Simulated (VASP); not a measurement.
# HgPd (P4/mmm) in VASP: single point with r2SCAN

Aim: the single point of HgPd with r2SCAN.

Program: VASP 6.6.1. These are calculated values, not measurements. Logs are shortened: lines on timing, memory, paths and dates and some standing lists are left out, and cuts for length are marked.

## 1. The cell of the first run

The structure is tetragonal, space group P4/mmm (No. 123). The conventional cell has a = 3.030 Å, b = 3.030 Å, c = 3.692 Å, α = 90.00°, β = 90.00°, γ = 90.00°. Within 3.7 Å of Hg (site symmetry 4/mmm) lie 8 Pd at 2.83 Å and 6 Hg at 3.03 to 3.69 Å. Within 3.7 Å of Pd (site symmetry 4/mmm) lie 8 Hg at 2.83 Å and 6 Pd at 3.03 to 3.69 Å.

## 2. Single point, r2SCAN

The input, POSCAR:

```
HgPd
1.0
    3.0299525574      0.0000000000      0.0000000000
    0.0000000000      3.0299525574      0.0000000000
    0.0000000000      0.0000000000      3.6920000000
Hg Pd
1 1
Direct
    0.0000000000      0.0000000000      0.0000000000
    0.5000000000      0.5000000000      0.5000000000
```

The input, INCAR.step1:

```
PREC = Accurate
ENCUT = 550
ISMEAR = 0
SIGMA = 0.1
LREAL = F
LASPH = T
NELM = 120
NBANDS = 18
GGA = PE
ALGO = Normal
EDIFF = 1E-5
LWAVE = T
LCHARG = F
GGA_COMPAT = F
```

The input, INCAR.step2:

```
PREC = Accurate
ENCUT = 550
EDIFF = 1E-6
ISMEAR = 0
SIGMA = 0.1
LREAL = F
LASPH = T
NELM = 120
ALGO = Normal
ISIF = 2
LWAVE = F
LCHARG = F
METAGGA = R2SCAN
LMIXTAU = T
NBANDS = 18
ISTART = 1
GGA_COMPAT = F
```

The input, KPOINTS:

```
Automatic mesh
0
Gamma
  6 6 6
```

Potentials or basis: VASP PAW PBE potentials, release 64 (Hg, Pd).

Launch:

```
$ cat potpaw_PBE.64/Hg/POTCAR potpaw_PBE.64/Pd/POTCAR > POTCAR
$ cp INCAR.step1 INCAR
$ mpirun -np 1 vasp_std > vasp.out
$ cp INCAR.step2 INCAR
$ mpirun -np 1 vasp_std > vasp.out
```

OUTCAR:

```text
PREC = Accurate
   ENCUT = 550
   EDIFF = 1E-6
   ISMEAR = 0
   LREAL = F
   LASPH = T
   NELM = 120
   ISIF = 2
   METAGGA = R2SCAN
   ISTART = 1

 ion  position               nearest neighbor table
   1  0.000  0.000  0.000-   2 2.83   2 2.83   2 2.83   2 2.83   2 2.83   2 2.83   2 2.83   2 2.83

   2  0.500  0.500  0.500-   1 2.83   1 2.83   1 2.83   1 2.83   1 2.83   1 2.83   1 2.83   1 2.83

  LATTYP: Found a simple tetragonal cell.
 ALAT       =     3.0299525574
 C/A-ratio  =     1.2185009270

  Lattice vectors:

 A1 = (   3.0299525574,   0.0000000000,   0.0000000000)
 A2 = (   0.0000000000,   3.0299525574,   0.0000000000)
 A3 = (   0.0000000000,   0.0000000000,   3.6920000000)

Analysis of symmetry for initial positions (statically):
=====================================================================
 Subroutine PRICEL returns:
 Original cell was already a primitive cell.

 Routine SETGRP: Setting up the symmetry group for a
 simple tetragonal supercell.

 Subroutine GETGRP returns: Found 16 space group operations
 (whereof 16 operations were pure point group operations)
 out of a pool of 16 trial point group operations.

The static configuration has the point symmetry D_4h.

Analysis of symmetry for dynamics (positions and initial velocities):
=====================================================================
 Subroutine PRICEL returns:
 Original cell was already a primitive cell.

 Routine SETGRP: Setting up the symmetry group for a
 simple tetragonal supercell.

 Subroutine GETGRP returns: Found 16 space group operations
 (whereof 16 operations were pure point group operations)
 out of a pool of 16 trial point group operations.

The dynamic configuration has the point symmetry D_4h.

 Subroutine INISYM returns: Found 16 space group operations
 (whereof 16 operations are pure point group operations),
 and found     1 'primitive' translations

----------------------------------------------------------------------------------------

                                     Primitive cell

  volume of cell :      33.8948

  direct lattice vectors                    reciprocal lattice vectors
     3.029952557  0.000000000  0.000000000     0.330038171  0.000000000  0.000000000
     0.000000000  3.029952557  0.000000000     0.000000000  0.330038171  0.000000000
     0.000000000  0.000000000  3.692000000     0.000000000  0.000000000  0.270855905

  length of vectors
     3.029952557  3.029952557  3.692000000     0.330038171  0.330038171  0.270855905

  position of ions in fractional coordinates (direct lattice)
     0.000000000  0.000000000  0.000000000
     0.500000000  0.500000000  0.500000000

  ion indices of the primitive-cell ions
   primitive index   ion index
                 1           1
                 2           2

----------------------------------------------------------------------------------------

 KPOINTS: Automatic mesh

Automatic generation of k-mesh.
 Grid dimensions read from file:
 generate k-points for:    6    6    6

 Generating k-lattice:

  Cartesian coordinates                     Fractional coordinates (reciprocal lattice)
     0.055006362  0.000000000  0.000000000     0.166666667  0.000000000  0.000000000
     0.000000000  0.055006362  0.000000000     0.000000000  0.166666667  0.000000000
     0.000000000  0.000000000  0.045142651     0.000000000  0.000000000  0.166666667

  Length of vectors
     0.055006362  0.055006362  0.045142651

  Shift w.r.t. Gamma in fractional coordinates (k-lattice)
     0.000000000  0.000000000  0.000000000

 Subroutine IBZKPT returns following result:
 ===========================================

 Found     40 irreducible k-points:

 Following reciprocal coordinates:
            Coordinates               Weight
  0.000000  0.000000  0.000000      1.000000
  0.166667  0.000000  0.000000      4.000000
  0.333333  0.000000  0.000000      4.000000
  0.500000  0.000000  0.000000      2.000000
  0.166667  0.166667  0.000000      4.000000
  0.333333  0.166667  0.000000      8.000000
[... 16 lines left out ...]
  0.333333  0.000000  0.333333      8.000000
  0.500000  0.000000  0.333333      4.000000
 [... further k-points ...]
   k-points           NKPTS =     40   k-points in BZ     NKDIM =     40   number of bands    NBANDS=     18
   number of dos      NEDOS =    301   number of ions     NIONS =      2
   total plane-waves  NPLWV =  16128
   dimension x,y,z NGX =    24 NGY =   24 NGZ =   28
   dimension x,y,z NGXF=    48 NGYF=   48 NGZF=   56
   ions per type =               1   1
   NGX,Y,Z   is equivalent  to a cutoff of  13.17, 13.17, 12.61 a.u.
   NGXF,Y,Z  is equivalent  to a cutoff of  26.34, 26.34, 25.22 a.u.
 SYSTEM =  unknown system
   PREC   = accura    normal or accurate (medium, high low for compatibility)
   ISTART =      1    job   : 0-new  1-cont  2-samecut
   ICHARG =      0    charge: 1-file 2-atom 10-const
   ISPIN  =      1    spin polarized calculation?
   LNONCOLLINEAR =      F non collinear calculations
   LSORBIT =      F    spin-orbit coupling
   LASPH  =      T    aspherical Exc in radial PAW
   ENCUT  =  550.0 eV  40.42 Ry    6.36 a.u.   5.79  5.79  7.06*2*pi/ulx,y,z
   NELM   =    120;   NELMIN=  2; NELMDL=  0     # of ELM steps
   EDIFF  = 0.1E-05   stopping-criterion for ELM
   LREAL  =      F    real-space projection
   EDIFFG = 0.1E-04   stopping-criterion for IOM
   NSW    =      0    number of steps for IOM
   IBRION =     -1    ionic relax: 0-MD 1-quasi-New 2-CG
   NFREE  =      0    steps in history (QN), initial steepest desc. (CG)
   ISIF   =      2    stress and relaxation
   ISYM   =      2    0-nonsym 1-usesym 2-fastsym
   POTIM  = 0.5000    time-step for ionic-motion
   TEBEG  =    0.0;   TEEND  =   0.0 temperature during run
   PSTRESS=    0.0 pullay stress
   NELECT =      22.0000    total number of electrons
   NUPDOWN=      -1.0000    fix difference up-down
   EMIN   =  10.00;   EMAX   =-10.00  energy-range for DOS
   EFERMI =   0.00;   METHOD = LEGACY
   ISMEAR =     0;   SIGMA  =   0.10  broadening in eV -4-tet -1-fermi 0-gaus
   EFERMI_NEDOS =   21; number of points for ismear=-14 and -15
   IALGO  =     38    algorithm
   IMIX   =      4    mixing-type and parameters
     AMIX     =   0.40;   BMIX     =  1.00
     AMIX_MAG =   1.60;   BMIX_MAG =  1.00
  volume/ion in A,a.u.               =      16.95       114.37
  Fermi-wavevector in a.u.,A,eV,Ry     =   1.417440  2.678573 27.335947  2.009135
  Thomas-Fermi vector in A             =   2.538670
   LORBIT       =      0    0 simple, 1 ext, 2 COOP (PROOUT), +10 PAW based schemes
   METAGGA = R2SCAN    functional components
   LHFCALC =     F    Hartree Fock is set to
   AEXX    =    0.0000 exact exchange contribution
   IVDW    =     0    specifies the selected vdW correction
   LEPSILON=     F    determine dielectric tensor
   LRPA    =     F    only Hartree local field effects (RPA)
 non-spin polarized calculation
 Gauss-broadening in eV      SIGMA  =   0.10
  energy-cutoff  :      550.00
  volume of cell :       33.89
 maximum number of plane-waves:      1032
 NGX is ok and might be reduce to    24
   NGX = 11   NGY = 11   NGZ = 15

 number of electron      21.9999999 magnetization

 Free energy of the ion-electron system (eV)
  ---------------------------------------------------
  ext. energy  EPLUGINS =         0.00000000
  ---------------------------------------------------
  free energy    TOTEN  =       -72.65203600 eV

  energy without entropy =      -72.64653988  energy(sigma->0) =      -72.64928794

 E-fermi :   6.9011     XC(G=0): -13.4177

 val. band max:        6.8199911105   @ k =   0.5000   0.1667   0.3333
 cond. band min:       6.9150758407   @ k =   0.3333   0.1667   0.5000
 fundamental gap:      0.0950847303
 Fermi energy:         6.9010613934

 k-point     1 :       0.0000    0.0000    0.0000
  band No.  band energies     occupation
      1      -3.1166      2.00000
      2      -2.1541      2.00000
      3      -1.8165      2.00000
      4      -0.5307      2.00000
      5      -0.5307      2.00000
      6      -0.0556      2.00000
[... 10 lines left out ...]
     17      23.3354      0.00000
     18      23.7898      0.00000

 k-point     2 :       0.1667    0.0000    0.0000
  band No.  band energies     occupation
      1      -2.5852      2.00000
      2      -1.8586      2.00000
      3      -1.6141      2.00000
      4      -0.6980      2.00000
      5      -0.4510      2.00000
      6      -0.2100      2.00000
[... 10 lines left out ...]
     17      23.6339      0.00000
     18      24.1270      0.00000

 k-point     3 :       0.3333    0.0000    0.0000
  band No.  band energies     occupation
      1      -1.9427      2.00000
      2      -1.2166      2.00000
      3      -1.0184      2.00000
      4      -0.5055      2.00000
      5      -0.2819      2.00000
      6      -0.2571      2.00000
[... 10 lines left out ...]
     17      21.7612      0.00000
     18      22.8666      0.00000

 k-point     4 :       0.5000    0.0000    0.0000
  band No.  band energies     occupation
      1      -1.7571      2.00000
      2      -1.1720      2.00000
      3      -0.9650      2.00000
      4      -0.6473      2.00000
      5      -0.1918      2.00000
      6       1.8542      2.00000
[... 10 lines left out ...]
     17      22.4209      0.00000
     18      23.1183      0.00000

 k-point     5 :       0.1667    0.1667    0.0000
  band No.  band energies     occupation
      1      -2.0071      2.00000
      2      -1.6296      2.00000
      3      -1.4941      2.00000
      4      -0.8038      2.00000
      5      -0.5418      2.00000
      6      -0.3473      2.00000
[... 10 lines left out ...]
     17      24.2649      0.00000
     18      24.4078      0.00000

 k-point     6 :       0.3333    0.1667    0.0000
  band No.  band energies     occupation
      1      -1.4493      2.00000
      2      -1.2281      2.00000
      3      -1.1175      2.00000
      4      -1.0020      2.00000
      5      -0.6162      2.00000
      6       0.3579      2.00000
[... 10 lines left out ...]
     17      21.7929      0.00000
     18      21.9248      0.00000

 k-point     7 :       0.5000    0.1667    0.0000
  band No.  band energies     occupation
      1      -1.2811      2.00000
      2      -1.2394      2.00000
      3      -1.2069      2.00000
      4      -1.0070      2.00000
      5      -0.6452      2.00000
      6       2.7061      2.00000
[... 10 lines left out ...]
     17      18.8399      0.00000
     18      19.7675      0.00000

 k-point     8 :       0.3333    0.3333    0.0000
  band No.  band energies     occupation
      1      -1.7222      2.00000
      2      -1.3353      2.00000
      3      -1.2323      2.00000
      4      -1.1427      2.00000
      5      -0.2741      2.00000
      6       1.5308      2.00000
[... 10 lines left out ...]
     17      20.2602      0.00000
     18      21.0989      0.00000
[... 229 lines left out ...]
     17      19.6473      0.00000
     18      20.5727      0.00000

 k-point    20 :       0.5000    0.5000    0.1667
  band No.  band energies     occupation
      1      -2.1311      2.00000
      2      -1.5394      2.00000
      3      -1.5394      2.00000
      4      -1.0601      2.00000
      5       0.7042      2.00000
      6       2.8312      2.00000
[... 10 lines left out ...]
     17      17.6657      0.00000
     18      18.3512      0.00000

 k-point    21 :       0.0000    0.0000    0.3333
  band No.  band energies     occupation
      1      -2.2849      2.00000
      2      -1.9863      2.00000
      3      -0.7006      2.00000
      4      -0.4461      2.00000
      5      -0.4461      2.00000
      6       0.0134      2.00000
[... 10 lines left out ...]
     17      23.1391      0.00000
     18      23.8871      0.00000

 k-point    22 :       0.1667    0.0000    0.3333
  band No.  band energies     occupation
      1      -2.0855      2.00000
      2      -1.5562      2.00000
      3      -1.0305      2.00000
      4      -0.4898      2.00000
      5      -0.2004      2.00000
      6      -0.1850      2.00000
[... 10 lines left out ...]
     17      23.2668      0.00000
     18      23.6031      0.00000

 k-point    23 :       0.3333    0.0000    0.3333
  band No.  band energies     occupation
      1      -1.9986      2.00000
      2      -1.5746      2.00000
      3      -0.6870      2.00000
      4      -0.5206      2.00000
      5      -0.4773      2.00000
      6       0.7967      2.00000
[... 10 lines left out ...]
     17      22.5975      0.00000
     18      24.1927      0.00000

 k-point    24 :       0.5000    0.0000    0.3333
  band No.  band energies     occupation
      1      -1.9561      2.00000
      2      -1.8086      2.00000
      3      -0.8512      2.00000
      4      -0.5348      2.00000
      5      -0.3449      2.00000
      6       2.2083      2.00000
[... 10 lines left out ...]
     17      22.2094      0.00000
     18      24.3338      0.00000

 [... further k-points ...]

------------------------ aborting loop because EDIFF is reached ----------------------------------------

  FORCE on cell =-STRESS in cart. coord.  units (eV):
  Direction    XX          YY          ZZ          XY          YZ          ZX
  --------------------------------------------------------------------------------------
  -------------------------------------------------------------------------------------
  Total        1.2816963      1.2816963      1.5237280      0.0000000     -0.0000000      0.0000000
  in kB       60.5846162     60.5846162     72.0252334      0.0000000     -0.0000000      0.0000000
  external PRESSURE =      64.3981553 kB  Pullay stress =       0.0000000 kB

 VOLUME and BASIS-vectors are now :
 -----------------------------------------------------------------------------
  energy-cutoff  :      550.00
  volume of cell :       33.89
      direct lattice vectors                 reciprocal lattice vectors
     3.029952557  0.000000000  0.000000000     0.330038171  0.000000000  0.000000000
     0.000000000  3.029952557  0.000000000     0.000000000  0.330038171  0.000000000
     0.000000000  0.000000000  3.692000000     0.000000000  0.000000000  0.270855905

 POSITION                                       TOTAL-FORCE (eV/Angst)
 -----------------------------------------------------------------------------------
      0.00000      0.00000      0.00000         0.000000      0.000000      0.000000
      1.51498      1.51498      1.84600         0.000000      0.000000      0.000000
 -----------------------------------------------------------------------------------
    total drift:                                0.000000      0.000000     -0.000000

  FREE ENERGIE OF THE ION-ELECTRON SYSTEM (eV)
  ---------------------------------------------------
  free  energy   TOTEN  =       -72.6520359984 eV

  energy  without entropy=      -72.6465398798  energy(sigma->0) =      -72.64928794
```

Run time: 1.8 min. Hardware: 1 thread of Intel Xeon 8259CL, shared host; peak memory 0.17 GiB.

What came out:

```
Free energy            : -72.6520 eV
Pressure               : 6.4 GPa
Band gap on the k mesh : zero (bands 11 and 12 overlap by 3.80 eV)
```

Caveat: the cell stands under pressure; the PAW data sets were made with another functional, which shifts forces and pressure a little; spin-orbit coupling is left out, which moves the levels of the heavy elements.

The gap in the log of VASP goes by the Fermi energy; the results here count the filled bands.